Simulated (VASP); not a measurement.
# TlF (I4/mmm) in VASP: a series of runs

One crystal, TlF, is run at these levels: PBEsol; tasks: single point.

Everything below comes from runs of VASP 6.6.1. Logs are shortened: lines on timing, memory, paths and dates and some standing lists are left out, and cuts for length are marked.

**1. The structure**

Symmetry: I4/mmm, No. 139, tetragonal system. Conventional cell: a = 3.771 Å, b = 3.771 Å, c = 6.115 Å, α = 90.00°, β = 90.00°, γ = 90.00°. Around Tl (site symmetry 4/mmm) lie 6 F at 2.67 to 3.06 Å. F (site symmetry 4/mmm) has 6 Tl at 2.67 to 3.06 Å as nearest neighbours.

**2. Single point, PBEsol**

INCAR reads:

```
ALGO = Normal ; EDIFF = 1E-6
ENCUT = 520 ; GGA = PS
ISIF = 2 ; ISMEAR = 0
LASPH = True ; LCHARG = True
LELF = True ; LREAL = False
LVHAR = True ; LWAVE = False
NBANDS = 17 ; NELM = 100
PREC = Accurate ; SIGMA = 0.1
```

KPOINTS reads:

```
k-points
0
Gamma
  6 6 6
```

POSCAR reads:

```
TlF
1.0
   -1.8855000000      1.8855000000      3.0575000000
    1.8855000000     -1.8855000000      3.0575000000
    1.8855000000      1.8855000000     -3.0575000000
Tl F
1 1
Direct
    0.0000000000      0.0000000000      0.0000000000
    0.5000000000      0.5000000000      0.0000000000
```

Potentials or basis: VASP PAW PBE potentials, release 64 (Tl_d, F).

Launch:

```sh
$ cat potpaw_PBE.64/Tl_d/POTCAR potpaw_PBE.64/F/POTCAR > POTCAR
$ mpirun -np 1 vasp_std > vasp.out
```

OUTCAR:

```text
EDIFF = 1E-6
   ENCUT = 520
   GGA = PS
   ISIF = 2
   ISMEAR = 0
   LASPH = True
   LREAL = False
   NELM = 100
   PREC = Accurate

 ion  position               nearest neighbor table
   1  0.000  0.000  0.000-   2 2.67   2 2.67   2 2.67   2 2.67
   2  0.500  0.500  0.000-   1 2.67   1 2.67   1 2.67   1 2.67

  LATTYP: Found a body centered tetragonal cell.
 ALAT       =     3.7710000000
 C/A-ratio  =     1.6215857863

  Lattice vectors:

 A1 = (  -1.8855000000,   1.8855000000,   3.0575000000)
 A2 = (   1.8855000000,  -1.8855000000,   3.0575000000)
 A3 = (   1.8855000000,   1.8855000000,  -3.0575000000)

Analysis of symmetry for initial positions (statically):
=====================================================================
 Subroutine PRICEL returns:
 Original cell was already a primitive cell.

 Routine SETGRP: Setting up the symmetry group for a
 body centered tetragonal supercell.

 Subroutine GETGRP returns: Found 16 space group operations
 (whereof 16 operations were pure point group operations)
 out of a pool of 16 trial point group operations.

The static configuration has the point symmetry D_4h.

Analysis of symmetry for dynamics (positions and initial velocities):
=====================================================================
 Subroutine PRICEL returns:
 Original cell was already a primitive cell.

 Routine SETGRP: Setting up the symmetry group for a
 body centered tetragonal supercell.

 Subroutine GETGRP returns: Found 16 space group operations
 (whereof 16 operations were pure point group operations)
 out of a pool of 16 trial point group operations.

The dynamic configuration has the point symmetry D_4h.

 Subroutine INISYM returns: Found 16 space group operations
 (whereof 16 operations are pure point group operations),
 and found     1 'primitive' translations

----------------------------------------------------------------------------------------

                                     Primitive cell

  volume of cell :      43.4790

  direct lattice vectors                    reciprocal lattice vectors
    -1.885500000  1.885500000  3.057500000     0.000000000  0.265181649  0.163532298
     1.885500000 -1.885500000  3.057500000     0.265181649  0.000000000  0.163532298
     1.885500000  1.885500000 -3.057500000     0.265181649  0.265181649  0.000000000

  length of vectors
     4.056910986  4.056910986  4.056910986     0.311551151  0.311551151  0.375023485

  position of ions in fractional coordinates (direct lattice)
     0.000000000  0.000000000  0.000000000
     0.500000000  0.500000000  0.000000000

  ion indices of the primitive-cell ions
   primitive index   ion index
                 1           1
                 2           2

----------------------------------------------------------------------------------------

 KPOINTS: k-points

Automatic generation of k-mesh.
 Grid dimensions read from file:
 generate k-points for:    6    6    6

 Generating k-lattice:

  Cartesian coordinates                     Fractional coordinates (reciprocal lattice)
     0.000000000  0.044196942  0.027255383     0.166666667 -0.000000000  0.000000000
     0.044196942  0.000000000  0.027255383    -0.000000000  0.166666667  0.000000000
     0.044196942  0.044196942  0.000000000     0.000000000  0.000000000  0.166666667

  Length of vectors
     0.051925192  0.051925192  0.062503914

  Shift w.r.t. Gamma in fractional coordinates (k-lattice)
     0.000000000  0.000000000  0.000000000

 Subroutine IBZKPT returns following result:
 ===========================================

 Found     30 irreducible k-points:

 Following reciprocal coordinates:
            Coordinates               Weight
  0.000000  0.000000  0.000000      1.000000
  0.166667  0.000000 -0.000000      8.000000
  0.333333  0.000000 -0.000000      8.000000
  0.500000  0.000000 -0.000000      4.000000
  0.166667  0.166667 -0.000000      8.000000
  0.333333  0.166667 -0.000000     16.000000
[... 16 lines left out ...]
 -0.333333 -0.333333  0.166667      8.000000
 -0.166667 -0.333333  0.166667      8.000000
 [... further k-points ...]
   k-points           NKPTS =     30   k-points in BZ     NKDIM =     30   number of bands    NBANDS=     17
   number of dos      NEDOS =    301   number of ions     NIONS =      2
   total plane-waves  NPLWV =  27000
   dimension x,y,z NGX =    30 NGY =   30 NGZ =   30
   dimension x,y,z NGXF=    60 NGYF=   60 NGZF=   60
   ions per type =               1   1
   NGX,Y,Z   is equivalent  to a cutoff of  12.29, 12.29, 12.29 a.u.
   NGXF,Y,Z  is equivalent  to a cutoff of  24.59, 24.59, 24.59 a.u.
 SYSTEM =  unknown system
   PREC   = accura    normal or accurate (medium, high low for compatibility)
   ISTART =      0    job   : 0-new  1-cont  2-samecut
   ICHARG =      2    charge: 1-file 2-atom 10-const
   ISPIN  =      1    spin polarized calculation?
   LNONCOLLINEAR =      F non collinear calculations
   LSORBIT =      F    spin-orbit coupling
   LASPH  =      T    aspherical Exc in radial PAW
   ENCUT  =  520.0 eV  38.22 Ry    6.18 a.u.   7.54  7.54  7.54*2*pi/ulx,y,z
   NELM   =    100;   NELMIN=  2; NELMDL= -5     # of ELM steps
   EDIFF  = 0.1E-05   stopping-criterion for ELM
   LREAL  =      F    real-space projection
   EDIFFG = 0.1E-04   stopping-criterion for IOM
   NSW    =      0    number of steps for IOM
   IBRION =     -1    ionic relax: 0-MD 1-quasi-New 2-CG
   NFREE  =      0    steps in history (QN), initial steepest desc. (CG)
   ISIF   =      2    stress and relaxation
   ISYM   =      2    0-nonsym 1-usesym 2-fastsym
   POTIM  = 0.5000    time-step for ionic-motion
   TEBEG  =    0.0;   TEEND  =   0.0 temperature during run
   PSTRESS=    0.0 pullay stress
   NELECT =      20.0000    total number of electrons
   NUPDOWN=      -1.0000    fix difference up-down
   EMIN   =  10.00;   EMAX   =-10.00  energy-range for DOS
   EFERMI =   0.00;   METHOD = LEGACY
   ISMEAR =     0;   SIGMA  =   0.10  broadening in eV -4-tet -1-fermi 0-gaus
   EFERMI_NEDOS =   21; number of points for ismear=-14 and -15
   IALGO  =     38    algorithm
   IMIX   =      4    mixing-type and parameters
     AMIX     =   0.40;   BMIX     =  1.00
     AMIX_MAG =   1.60;   BMIX_MAG =  1.00
  volume/ion in A,a.u.               =      21.74       146.71
  Fermi-wavevector in a.u.,A,eV,Ry     =   1.263742  2.388126 21.729091  1.597043
  Thomas-Fermi vector in A             =   2.397083
   LORBIT       =      0    0 simple, 1 ext, 2 COOP (PROOUT), +10 PAW based schemes
   GGA     = PS    functional components
   LHFCALC =     F    Hartree Fock is set to
   AEXX    =    0.0000 exact exchange contribution
   IVDW    =     0    specifies the selected vdW correction
   LEPSILON=     F    determine dielectric tensor
   LRPA    =     F    only Hartree local field effects (RPA)
 non-spin polarized calculation
 Gauss-broadening in eV      SIGMA  =   0.10
  energy-cutoff  :      520.00
  volume of cell :       43.48
 maximum number of plane-waves:      1188
   NGX = 15   NGY = 15   NGZ = 15

 number of electron      20.0000009 magnetization

 Free energy of the ion-electron system (eV)
  ---------------------------------------------------
  ext. energy  EPLUGINS =         0.00000000
  ---------------------------------------------------
  free energy    TOTEN  =        -7.77270968 eV

  energy without entropy =       -7.77270968  energy(sigma->0) =       -7.77270968

 E-fermi :   2.8334     XC(G=0):  -9.4686

 val. band max:        2.3279380815   @ k =   0.5000   0.0000  -0.0000
 cond. band min:       4.1751831824   @ k =   0.5000   0.0000  -0.0000
 fundamental gap:      1.8472451009
 Fermi energy:         2.8333782692

 k-point     1 :       0.0000    0.0000    0.0000
  band No.  band energies     occupation
      1     -18.7783      2.00000
      2      -7.2362      2.00000
      3      -7.1772      2.00000
      4      -7.1772      2.00000
      5      -7.1641      2.00000
      6      -6.9945      2.00000
[... 9 lines left out ...]
     16      15.2658      0.00000
     17      15.5407      0.00000

 k-point     2 :       0.1667    0.0000   -0.0000
  band No.  band energies     occupation
      1     -18.7580      2.00000
      2      -7.2244      2.00000
      3      -7.1982      2.00000
      4      -7.1596      2.00000
      5      -7.1440      2.00000
      6      -7.0395      2.00000
[... 9 lines left out ...]
     16      16.2069      0.00000
     17      16.3098      0.00000

 k-point     3 :       0.3333    0.0000   -0.0000
  band No.  band energies     occupation
      1     -18.7172      2.00000
      2      -7.2722      2.00000
      3      -7.2358      2.00000
      4      -7.1731      2.00000
      5      -7.0768      2.00000
      6      -7.0498      2.00000
[... 9 lines left out ...]
     16      17.3825      0.00000
     17      17.6139      0.00000

 k-point     4 :       0.5000    0.0000   -0.0000
  band No.  band energies     occupation
      1     -18.6968      2.00000
      2      -7.3029      2.00000
      3      -7.2593      2.00000
      4      -7.2112      2.00000
      5      -7.0624      2.00000
      6      -6.9975      2.00000
[... 9 lines left out ...]
     16      17.1802      0.00000
     17      18.1749      0.00000

 k-point     5 :       0.1667    0.1667   -0.0000
  band No.  band energies     occupation
      1     -18.7376      2.00000
      2      -7.2072      2.00000
      3      -7.1967      2.00000
      4      -7.1554      2.00000
      5      -7.1502      2.00000
      6      -7.0239      2.00000
[... 9 lines left out ...]
     16      16.4054      0.00000
     17      18.8408      0.00000

 k-point     6 :       0.3333    0.1667   -0.0000
  band No.  band energies     occupation
      1     -18.7072      2.00000
      2      -7.2423      2.00000
      3      -7.2068      2.00000
      4      -7.1634      2.00000
      5      -7.0709      2.00000
      6      -7.0226      2.00000
[... 9 lines left out ...]
     16      17.4525      0.00000
     17      18.8877      0.00000

 k-point     7 :       0.5000    0.1667   -0.0000
  band No.  band energies     occupation
      1     -18.6975      2.00000
      2      -7.2571      2.00000
      3      -7.2158      2.00000
      4      -7.1667      2.00000
      5      -7.0722      2.00000
      6      -6.9940      2.00000
[... 9 lines left out ...]
     16      18.2031      0.00000
     17      18.5415      0.00000

 k-point     8 :      -0.3333    0.1667    0.0000
  band No.  band energies     occupation
      1     -18.7180      2.00000
      2      -7.2384      2.00000
      3      -7.2186      2.00000
      4      -7.1455      2.00000
      5      -7.0932      2.00000
      6      -7.0338      2.00000
[... 9 lines left out ...]
     16      18.1082      0.00000
     17      18.6099      0.00000
[... 203 lines left out ...]
      1     -18.6981      2.00000
      2      -7.2902      2.00000
      3      -7.2299      2.00000
      4      -7.1881      2.00000
      5      -7.0857      2.00000
      6      -7.0138      2.00000
[... 9 lines left out ...]
     16      17.4545      0.00000
     17      17.9701      0.00000

 k-point    20 :       0.5000    0.5000    0.1667
  band No.  band energies     occupation
      1     -18.6963      2.00000
      2      -7.2485      2.00000
      3      -7.1189      2.00000
      4      -7.0554      2.00000
      5      -7.0381      2.00000
      6      -7.0220      2.00000
[... 9 lines left out ...]
     16      19.1090      0.00000
     17      20.5547      0.00000

 k-point    21 :      -0.3333    0.5000    0.1667
  band No.  band energies     occupation
      1     -18.6992      2.00000
      2      -7.2146      2.00000
      3      -7.1971      2.00000
      4      -7.1154      2.00000
      5      -7.0567      2.00000
      6      -7.0471      2.00000
[... 9 lines left out ...]
     16      18.2100      0.00000
     17      19.3293      0.00000

 k-point    22 :      -0.1667    0.5000    0.1667
  band No.  band energies     occupation
      1     -18.7046      2.00000
      2      -7.2746      2.00000
      3      -7.2137      2.00000
      4      -7.1550      2.00000
      5      -7.0498      2.00000
      6      -7.0466      2.00000
[... 9 lines left out ...]
     16      18.7302      0.00000
     17      18.8578      0.00000

 k-point    23 :      -0.3333   -0.3333    0.1667
  band No.  band energies     occupation
      1     -18.7188      2.00000
      2      -7.2104      2.00000
      3      -7.1896      2.00000
      4      -7.1354      2.00000
      5      -7.0799      2.00000
      6      -7.0115      2.00000
[... 9 lines left out ...]
     16      18.2409      0.00000
     17      18.5144      0.00000

 k-point    24 :      -0.1667   -0.3333    0.1667
  band No.  band energies     occupation
      1     -18.7380      2.00000
      2      -7.2473      2.00000
      3      -7.1956      2.00000
      4      -7.1164      2.00000
      5      -7.1047      2.00000
      6      -7.0149      2.00000
[... 9 lines left out ...]
     16      17.8576      0.00000
     17      18.7393      0.00000

 [... further k-points ...]

------------------------ aborting loop because EDIFF is reached ----------------------------------------

  FORCE on cell =-STRESS in cart. coord.  units (eV):
  Direction    XX          YY          ZZ          XY          YZ          ZX
  --------------------------------------------------------------------------------------
  -------------------------------------------------------------------------------------
  Total        0.4112030      0.4112030     -0.6986679      0.0000000      0.0000000      0.0000000
  in kB       15.1526059     15.1526059    -25.7455292      0.0000000      0.0000000      0.0000000
  external PRESSURE =       1.5198942 kB  Pullay stress =       0.0000000 kB

 VOLUME and BASIS-vectors are now :
 -----------------------------------------------------------------------------
  energy-cutoff  :      520.00
  volume of cell :       43.48
      direct lattice vectors                 reciprocal lattice vectors
    -1.885500000  1.885500000  3.057500000     0.000000000  0.265181649  0.163532298
     1.885500000 -1.885500000  3.057500000     0.265181649  0.000000000  0.163532298
     1.885500000  1.885500000 -3.057500000     0.265181649  0.265181649  0.000000000

 POSITION                                       TOTAL-FORCE (eV/Angst)
 -----------------------------------------------------------------------------------
      0.00000      0.00000      0.00000         0.000000     -0.000000      0.000000
      0.00000      0.00000      3.05750        -0.000000      0.000000     -0.000000
 -----------------------------------------------------------------------------------
    total drift:                                0.000000     -0.000000      0.000000

  FREE ENERGIE OF THE ION-ELECTRON SYSTEM (eV)
  ---------------------------------------------------
  free  energy   TOTEN  =        -7.7727096838 eV

  energy  without entropy=       -7.7727096838  energy(sigma->0) =       -7.77270968
```

It took 19 s on 1 thread of Intel Xeon Platinum 8488C (Sapphire Rapids), shared host; peak memory 0.18 GiB.

What came out:

```
Free energy            : -7.7727 eV
Pressure               : 0.2 GPa
Band gap on the k mesh : 1.85 eV, direct
```

Levels at points of the mesh, in eV from the valence-band top:
```csv
k point,band 8,band 9,band 10,band 11,band 12,band 13
"(0.00, 0.00, 0.00)",-2.84,-2.84,-2.54,8.57,10.31,10.31
"(0.50, 0.00, 0.00)",-2.49,-2.36,0.00,1.85,6.51,8.09
"(0.50, 0.50, 0.00)",-3.37,-2.81,-2.42,4.22,6.26,6.92
"(0.50, 0.50, 0.50)",-3.05,-3.05,-2.97,3.01,7.82,7.82
```

Caveat: the PAW data sets were made with another functional, which shifts forces and pressure a little; spin-orbit coupling is left out, which as a rule narrows the gap of such compounds by several tenths of an eV. Expect the measured gap to be larger: semilocal functionals such as PBEsol lack the derivative discontinuity.

**3. Single point, PBEsol (one atom moved)**

INCAR reads:

```
PREC = Accurate
ENCUT = 520
EDIFF = 1E-7
ISMEAR = 0
SIGMA = 0.02
LREAL = False
LASPH = True
NELM = 100
ALGO = Fast
ISIF = 2
LWAVE = False
LCHARG = False
GGA = PS
NBANDS = 17
```

KPOINTS reads:

```
regular mesh
0
Gamma
  10 10 10
```

POSCAR: that of step 2 with these lines changed.

```diff
@@ -9,2 +9,2 @@
     0.0000000000      0.0000000000      0.0000000000
-    0.5000000000      0.5000000000      0.0000000000
+    0.4601825070      0.5403018387     -0.0171280827
```

Potentials or basis: VASP PAW PBE potentials, release 64 (Tl_d, F).

Launch:

```sh
$ cat potpaw_PBE.64/Tl_d/POTCAR potpaw_PBE.64/F/POTCAR > POTCAR
$ mpirun -np 1 vasp_std > vasp.out
```

Wall time 3.8 min (1 thread of Intel Xeon 6975P-C (Granite Rapids), shared host); peak memory 0.45 GiB.

The run converged. Its results:

| Quantity | Value |
| --- | --- |
| Free energy | -7.7545 eV |
| Pressure | 0.9 GPa |
| Largest force | 0.217 eV/Å |
| Band gap on the k mesh | 1.89 eV, indirect (least direct gap 1.91 eV) |

Forces in eV/Å, atoms in the order of the input:
```
Tl   0.129 -0.173 -0.026
F   -0.129  0.173  0.026
```

Stress tensor (GPa, compression positive):
```
 2.49 -0.76 -0.01
-0.76  2.45  0.00
-0.01  0.00 -2.30
```

Levels at points of the mesh, in eV from the valence-band top:
```
           k point  band 8  band 9  band 10  band 11  band 12  band 13
(0.00, 0.00, 0.00)   -2.88   -2.85    -2.59     8.54    10.08    10.46
(0.50, 0.00, 0.00)   -2.57   -2.45    -0.01     1.89     6.57     8.22
(0.00, 0.50, 0.00)   -2.57   -2.46    -0.02     1.91     6.58     8.21
(0.00, 0.50, 0.50)   -2.56   -2.45    -0.05     1.89     6.54     8.19
(0.50, 0.00, 0.50)   -2.57   -2.46     0.00     1.91     6.60     8.23
(0.50, 0.50, 0.00)   -3.43   -2.87    -2.11     4.27     6.28     6.92
(0.00, 0.00, 0.50)   -3.65   -2.85    -2.13     4.21     6.09     7.02
(0.50, 0.50, 0.50)   -3.39   -3.07    -2.60     3.01     7.53     7.95
```

Caveat: the PAW data sets were made with another functional, which shifts forces and pressure a little; spin-orbit coupling is left out, which as a rule narrows the gap of such compounds by several tenths of an eV. A k mesh can miss the band edges.
